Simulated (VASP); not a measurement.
MnNi3, 4 atoms in the cell. The structure is cubic, space group Pm-3m (No. 221). Conventional cell: a = 3.627 Å, b = 3.627 Å, c = 3.627 Å, α = 90.00°, β = 90.00°, γ = 90.00°. Ni (site symmetry 4/mmm) has 8 Ni at 2.56 Å and 4 Mn at 2.56 Å as nearest neighbours. Around Mn (site symmetry m-3m) lie 12 Ni at 2.56 Å. 

```yaml
Program: VASP 6.6.1
Task: single point
Functional: PBE
Dispersion: D4
Potentials_or_basis: VASP PAW PBE potentials, release 64 (Ni, Mn_pv)
Cutoff: 520 eV
k_mesh: 5 × 5 × 5
Occupations: fermi-dirac, width 0.1 eV
Spin: no spin polarisation
Dipole_correction: no
Further_INCAR_settings: ALGO = Normal; EDIFF = 1e-06; NBANDS = 30
```

Potentials or basis: VASP PAW PBE potentials, release 64 (Ni, Mn_pv).

The run is started by

```console
$ cat potpaw_PBE.64/Ni/POTCAR potpaw_PBE.64/Mn_pv/POTCAR > POTCAR
$ mpirun -np 1 vasp_std > vasp.out
```

Hardware: 1 thread of Intel(R) Xeon(R) 6975P-C (Granite Rapids), on a shared host.

Question: Estimate the wall time of this run.

Answer: It took 8.9 s on 1 thread of Intel(R) Xeon(R) 6975P-C (Granite Rapids) (shared host), peak memory 0.15 GiB. Counts: scf iterations 15, k points 10.
